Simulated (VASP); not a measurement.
# LuF3 (P-3m1) in VASP: further runs

The runs below take LuF3 through single point, relaxation of cell and atoms, with LDA.

Everything below comes from runs of VASP 6.6.1. Logs are shortened: lines on timing, memory, paths and dates and some standing lists are left out, and cuts for length are marked.

## (1) Starting point

It takes space group P-3m1 (No. 164, trigonal). Conventional cell: a = 3.799 Å, b = 3.799 Å, c = 4.213 Å, α = 90.00°, β = 90.00°, γ = 120.00°. Lu (site symmetry -3m) is surrounded by 8 F at 2.11 to 2.24 Å. F (site symmetry 3m) has 3 Lu at 2.24 Å and 3 F at 2.39 Å as nearest neighbours. Around F (site symmetry -3m) lie 2 Lu at 2.11 Å.

The cell comes from a database or a generator and needn't be the stable form of this composition.

## (2) Single point, LDA

Contents of INCAR:

```
ALGO = Normal ; EDIFF = 1E-6
ENCUT = 520 ; GGA = CA
ISIF = 2 ; ISMEAR = 0
LASPH = T ; LCHARG = T
LELF = T ; LREAL = F
LVHAR = T ; LWAVE = F
NBANDS = 31 ; NELM = 100
PREC = Accurate ; SIGMA = 0.01
```

Contents of KPOINTS:

```
k-points
0
Gamma
  4 4 3
```

Contents of POSCAR:

```
LuF3
1.0
    3.7986932350      0.0000000000      0.0000000000
   -1.8993466175      3.2897648427      0.0000000000
    0.0000000000      0.0000000000      4.2126071455
Lu F
1 3
Direct
    0.0000000000      0.0000000000      0.5000000000
    0.3333333333      0.6666666667      0.6123677583
    0.6666666667      0.3333333333      0.3876322417
    0.0000000000      0.0000000000      0.0000000000
```

Potentials or basis: VASP PAW PBE potentials, release 64 (Lu, F).

Started as:

```console
cat potpaw_PBE.64/Lu/POTCAR potpaw_PBE.64/F/POTCAR > POTCAR
mpirun -np 1 vasp_std > vasp.out
```

OUTCAR:

```text
EDIFF = 1E-6
   ENCUT = 520
   GGA = CA
   ISIF = 2
   ISMEAR = 0
   LASPH = T
   LREAL = F
   NELM = 100
   PREC = Accurate

 ion  position               nearest neighbor table
   1  0.000  0.000  0.500-   4 2.11   4 2.11   2 2.24   3 2.24   3 2.24   2 2.24   3 2.24   2 2.24

   2  0.333  0.667  0.612-   1 2.24   1 2.24   1 2.24
   3  0.667  0.333  0.388-   1 2.24   1 2.24   1 2.24
   4  0.000  0.000  0.000-   1 2.11   1 2.11

  LATTYP: Found a hexagonal cell.
 ALAT       =     3.7986932350
 C/A-ratio  =     1.1089621838

  Lattice vectors:

 A1 = (   3.7986932350,   0.0000000000,   0.0000000000)
 A2 = (  -1.8993466175,   3.2897648427,   0.0000000000)
 A3 = (   0.0000000000,   0.0000000000,   4.2126071455)

Analysis of symmetry for initial positions (statically):
=====================================================================
 Subroutine PRICEL returns:
 Original cell was already a primitive cell.

 Routine SETGRP: Setting up the symmetry group for a
 hexagonal supercell.

 Subroutine GETGRP returns: Found 12 space group operations
 (whereof 12 operations were pure point group operations)
 out of a pool of 24 trial point group operations.

The static configuration has the point symmetry D_3d.

Analysis of symmetry for dynamics (positions and initial velocities):
=====================================================================
 Subroutine PRICEL returns:
 Original cell was already a primitive cell.

 Routine SETGRP: Setting up the symmetry group for a
 hexagonal supercell.

 Subroutine GETGRP returns: Found 12 space group operations
 (whereof 12 operations were pure point group operations)
 out of a pool of 24 trial point group operations.

The dynamic configuration has the point symmetry D_3d.

 Subroutine INISYM returns: Found 12 space group operations
 (whereof 12 operations are pure point group operations),
 and found     1 'primitive' translations

----------------------------------------------------------------------------------------

                                     Primitive cell

  volume of cell :      52.6441

  direct lattice vectors                    reciprocal lattice vectors
     3.798693235  0.000000000  0.000000000     0.263248422  0.151986547  0.000000000
    -1.899346618  3.289764843  0.000000000     0.000000000  0.303973095  0.000000000
     0.000000000  0.000000000  4.212607145     0.000000000  0.000000000  0.237382686

  length of vectors
     3.798693235  3.798693235  4.212607145     0.303973095  0.303973095  0.237382686

  position of ions in fractional coordinates (direct lattice)
     0.000000000  0.000000000  0.500000000
     0.333333333  0.666666667  0.612367758
     0.666666667  0.333333333  0.387632242
     0.000000000  0.000000000  0.000000000

  ion indices of the primitive-cell ions
   primitive index   ion index
                 1           1
                 2           2
                 3           3
                 4           4

----------------------------------------------------------------------------------------

 KPOINTS: k-points

Automatic generation of k-mesh.
 Grid dimensions read from file:
 generate k-points for:    4    4    3

 Generating k-lattice:

  Cartesian coordinates                     Fractional coordinates (reciprocal lattice)
     0.065812106  0.037996637  0.000000000     0.250000000  0.000000000  0.000000000
     0.000000000  0.075993274  0.000000000     0.000000000  0.250000000  0.000000000
     0.000000000  0.000000000  0.079127562     0.000000000  0.000000000  0.333333333

  Length of vectors
     0.075993274  0.075993274  0.079127562

  Shift w.r.t. Gamma in fractional coordinates (k-lattice)
     0.000000000  0.000000000  0.000000000

 Subroutine IBZKPT returns following result:
 ===========================================

 Found      9 irreducible k-points:

 Following reciprocal coordinates:
            Coordinates               Weight
  0.000000  0.000000  0.000000      1.000000
  0.250000  0.000000  0.000000      6.000000
  0.500000  0.000000  0.000000      3.000000
  0.250000  0.250000  0.000000      6.000000
  0.000000  0.000000  0.333333      2.000000
  0.250000  0.000000  0.333333      6.000000
  0.000000  0.250000  0.333333      6.000000
  0.500000  0.000000  0.333333      6.000000
  0.250000  0.250000  0.333333     12.000000
   k-points           NKPTS =      9   k-points in BZ     NKDIM =      9   number of bands    NBANDS=     31
   number of dos      NEDOS =    301   number of ions     NIONS =      4
   total plane-waves  NPLWV =  25088
   dimension x,y,z NGX =    28 NGY =   28 NGZ =   32
   dimension x,y,z NGXF=    56 NGYF=   56 NGZF=   64
   ions per type =               1   3
   NGX,Y,Z   is equivalent  to a cutoff of  12.25, 12.25, 12.63 a.u.
   NGXF,Y,Z  is equivalent  to a cutoff of  24.51, 24.51, 25.26 a.u.
 SYSTEM =  unknown system
   PREC   = accura    normal or accurate (medium, high low for compatibility)
   ISTART =      0    job   : 0-new  1-cont  2-samecut
   ICHARG =      2    charge: 1-file 2-atom 10-const
   ISPIN  =      1    spin polarized calculation?
   LNONCOLLINEAR =      F non collinear calculations
   LSORBIT =      F    spin-orbit coupling
   LASPH  =      T    aspherical Exc in radial PAW
   ENCUT  =  520.0 eV  38.22 Ry    6.18 a.u.   7.06  7.06  7.83*2*pi/ulx,y,z
   NELM   =    100;   NELMIN=  2; NELMDL= -5     # of ELM steps
   EDIFF  = 0.1E-05   stopping-criterion for ELM
   LREAL  =      F    real-space projection
   EDIFFG = 0.1E-04   stopping-criterion for IOM
   NSW    =      0    number of steps for IOM
   IBRION =     -1    ionic relax: 0-MD 1-quasi-New 2-CG
   NFREE  =      0    steps in history (QN), initial steepest desc. (CG)
   ISIF   =      2    stress and relaxation
   ISYM   =      2    0-nonsym 1-usesym 2-fastsym
   POTIM  = 0.5000    time-step for ionic-motion
   TEBEG  =    0.0;   TEEND  =   0.0 temperature during run
   PSTRESS=    0.0 pullay stress
   NELECT =      46.0000    total number of electrons
   NUPDOWN=      -1.0000    fix difference up-down
   EMIN   =  10.00;   EMAX   =-10.00  energy-range for DOS
   EFERMI =   0.00;   METHOD = LEGACY
   ISMEAR =     0;   SIGMA  =   0.01  broadening in eV -4-tet -1-fermi 0-gaus
   EFERMI_NEDOS =   21; number of points for ismear=-14 and -15
   IALGO  =     38    algorithm
   IMIX   =      4    mixing-type and parameters
     AMIX     =   0.40;   BMIX     =  1.00
     AMIX_MAG =   1.60;   BMIX_MAG =  1.00
  volume/ion in A,a.u.               =      13.16        88.82
  Fermi-wavevector in a.u.,A,eV,Ry     =   1.565107  2.957624 33.328296  2.449561
  Thomas-Fermi vector in A             =   2.667632
   LORBIT       =      0    0 simple, 1 ext, 2 COOP (PROOUT), +10 PAW based schemes
   GGA     = CA    functional components
   LHFCALC =     F    Hartree Fock is set to
   AEXX    =    0.0000 exact exchange contribution
   IVDW    =     0    specifies the selected vdW correction
   LEPSILON=     F    determine dielectric tensor
   LRPA    =     F    only Hartree local field effects (RPA)
 non-spin polarized calculation
 Gauss-broadening in eV      SIGMA  =   0.01
  energy-cutoff  :      520.00
  volume of cell :       52.64
 maximum number of plane-waves:      1427
   NGX = 15   NGY = 15   NGZ = 15

 number of electron      45.9999978 magnetization

 Free energy of the ion-electron system (eV)
  ---------------------------------------------------
  ext. energy  EPLUGINS =         0.00000000
  ---------------------------------------------------
  free energy    TOTEN  =       -28.48076942 eV

  energy without entropy =      -28.48076942  energy(sigma->0) =      -28.48076942

 E-fermi :  -1.6356     XC(G=0): -10.9492

 val. band max:       -1.7020112282   @ k =   0.5000   0.0000   0.0000
 cond. band min:       4.7330657766   @ k =   0.0000   0.0000   0.0000
 fundamental gap:      6.4350770048
 Fermi energy:        -1.6355635132

 k-point     1 :       0.0000    0.0000    0.0000
  band No.  band energies     occupation
      1     -53.7646      2.00000
      2     -24.9530      2.00000
      3     -24.7249      2.00000
      4     -24.7249      2.00000
      5     -23.0732      2.00000
      6     -21.9374      2.00000
[... 23 lines left out ...]
     30      11.6991      0.00000
     31      13.5621      0.00000

 k-point     2 :       0.2500    0.0000    0.0000
  band No.  band energies     occupation
      1     -53.7598      2.00000
      2     -25.4063      2.00000
      3     -24.8972      2.00000
      4     -24.7623      2.00000
      5     -22.2766      2.00000
      6     -21.9115      2.00000
[... 23 lines left out ...]
     30      11.7930      0.00000
     31      13.3299      0.00000

 k-point     3 :       0.5000    0.0000    0.0000
  band No.  band energies     occupation
      1     -53.7549      2.00000
      2     -25.8191      2.00000
      3     -24.8351      2.00000
      4     -24.7992      2.00000
      5     -22.2876      2.00000
      6     -21.9390      2.00000
[... 23 lines left out ...]
     30      10.3746      0.00000
     31      14.0050      0.00000

 k-point     4 :       0.2500    0.2500    0.0000
  band No.  band energies     occupation
      1     -53.7549      2.00000
      2     -25.6246      2.00000
      3     -25.1233      2.00000
      4     -24.8343      2.00000
      5     -21.9737      2.00000
      6     -21.8144      2.00000
[... 23 lines left out ...]
     30      11.6340      0.00000
     31      12.0493      0.00000

 k-point     5 :       0.0000    0.0000    0.3333
  band No.  band energies     occupation
      1     -53.7632      2.00000
      2     -25.5628      2.00000
      3     -24.7205      2.00000
      4     -24.7205      2.00000
      5     -23.0214      2.00000
      6     -21.6611      2.00000
[... 23 lines left out ...]
     30      11.6464      0.00000
     31      14.6313      0.00000

 k-point     6 :       0.2500    0.0000    0.3333
  band No.  band energies     occupation
      1     -53.7584      2.00000
      2     -25.5341      2.00000
      3     -25.3752      2.00000
      4     -24.7577      2.00000
      5     -22.2087      2.00000
      6     -21.7580      2.00000
[... 23 lines left out ...]
     30      11.1691      0.00000
     31      12.9596      0.00000

 k-point     7 :       0.0000    0.2500    0.3333
  band No.  band energies     occupation
      1     -53.7584      2.00000
      2     -25.5220      2.00000
      3     -25.3888      2.00000
      4     -24.7577      2.00000
      5     -22.1974      2.00000
      6     -21.7707      2.00000
[... 23 lines left out ...]
     30      11.7147      0.00000
     31      13.7966      0.00000

 k-point     8 :       0.5000    0.0000    0.3333
  band No.  band energies     occupation
      1     -53.7535      2.00000
      2     -25.8202      2.00000
      3     -25.4485      2.00000
      4     -24.7945      2.00000
      5     -22.2685      2.00000
      6     -21.2180      2.00000
[... 23 lines left out ...]
     30      10.8402      0.00000
     31      13.0775      0.00000

 k-point     9 :       0.2500    0.2500    0.3333
  band No.  band energies     occupation
      1     -53.7535      2.00000
      2     -25.6174      2.00000
      3     -25.4711      2.00000
      4     -25.1021      2.00000
      5     -21.8202      2.00000
      6     -21.5306      2.00000
[... 23 lines left out ...]
     30      11.7056      0.00000
     31      12.8541      0.00000

------------------------ aborting loop because EDIFF is reached ----------------------------------------

  FORCE on cell =-STRESS in cart. coord.  units (eV):
  Direction    XX          YY          ZZ          XY          YZ          ZX
  --------------------------------------------------------------------------------------
  -------------------------------------------------------------------------------------
  Total        0.3288121      0.3288121      0.4519610      0.0000000     -0.0000000      0.0000000
  in kB       10.0071026     10.0071026     13.7550283      0.0000000     -0.0000000      0.0000000
  external PRESSURE =      11.2564112 kB  Pullay stress =       0.0000000 kB

 VOLUME and BASIS-vectors are now :
 -----------------------------------------------------------------------------
  energy-cutoff  :      520.00
  volume of cell :       52.64
      direct lattice vectors                 reciprocal lattice vectors
     3.798693235  0.000000000  0.000000000     0.263248422  0.151986547  0.000000000
    -1.899346618  3.289764843  0.000000000     0.000000000  0.303973095  0.000000000
     0.000000000  0.000000000  4.212607145     0.000000000  0.000000000  0.237382686

 POSITION                                       TOTAL-FORCE (eV/Angst)
 -----------------------------------------------------------------------------------
      0.00000      0.00000      2.10630        -0.000000      0.000000     -0.000000
     -0.00000      2.19318      2.57966        -0.000000     -0.000000      0.038602
      1.89935      1.09659      1.63294         0.000000      0.000000     -0.038602
      0.00000      0.00000      0.00000        -0.000000      0.000000     -0.000000
 -----------------------------------------------------------------------------------
    total drift:                               -0.000000      0.000000      0.000000

  FREE ENERGIE OF THE ION-ELECTRON SYSTEM (eV)
  ---------------------------------------------------
  free  energy   TOTEN  =       -28.4807694215 eV

  energy  without entropy=      -28.4807694215  energy(sigma->0) =      -28.48076942
```

Run time: 18 s. Hardware: 1 thread of Intel Xeon Platinum 8259CL at 2.50GHz (Skylake/Cascade Lake), shared host; peak memory 0.15 GiB.

What came out:

| Quantity | Value |
| --- | --- |
| Free energy | -28.4808 eV |
| Pressure | 1.1 GPa |
| Largest force | 0.039 eV/Å |
| Band gap on the k mesh | 6.44 eV, indirect (least direct gap 6.50 eV) |

Forces on the atoms (eV/Å):
```
Lu   0.000  0.000  0.000
F    0.000  0.000  0.039
F    0.000  0.000 -0.039
F    0.000  0.000  0.000
```

Levels at points of the mesh, in eV from the valence-band top:
```csv
k point,band 19,band 20,band 21,band 22,band 23,band 24,band 25,band 26,band 27,band 28
"(0.00, 0.00, 0.00)",-0.65,-0.64,-0.29,-0.29,-0.06,6.44,7.64,7.64,10.77,11.74
"(0.50, 0.00, 0.00)",-0.70,-0.53,-0.38,-0.36,0.00,7.17,7.75,8.75,10.46,10.48
```

Caveat: the k mesh is coarse (spacing up to 0.50 Å⁻¹), so the values aren't converged; the PAW data sets were made with another functional, which shifts forces and pressure a little; spin-orbit coupling is left out, which moves the levels of the heavy elements; an odd mesh through Γ misses points on the zone boundary, where band edges often lie.

(Continued in part 2 of 2.)
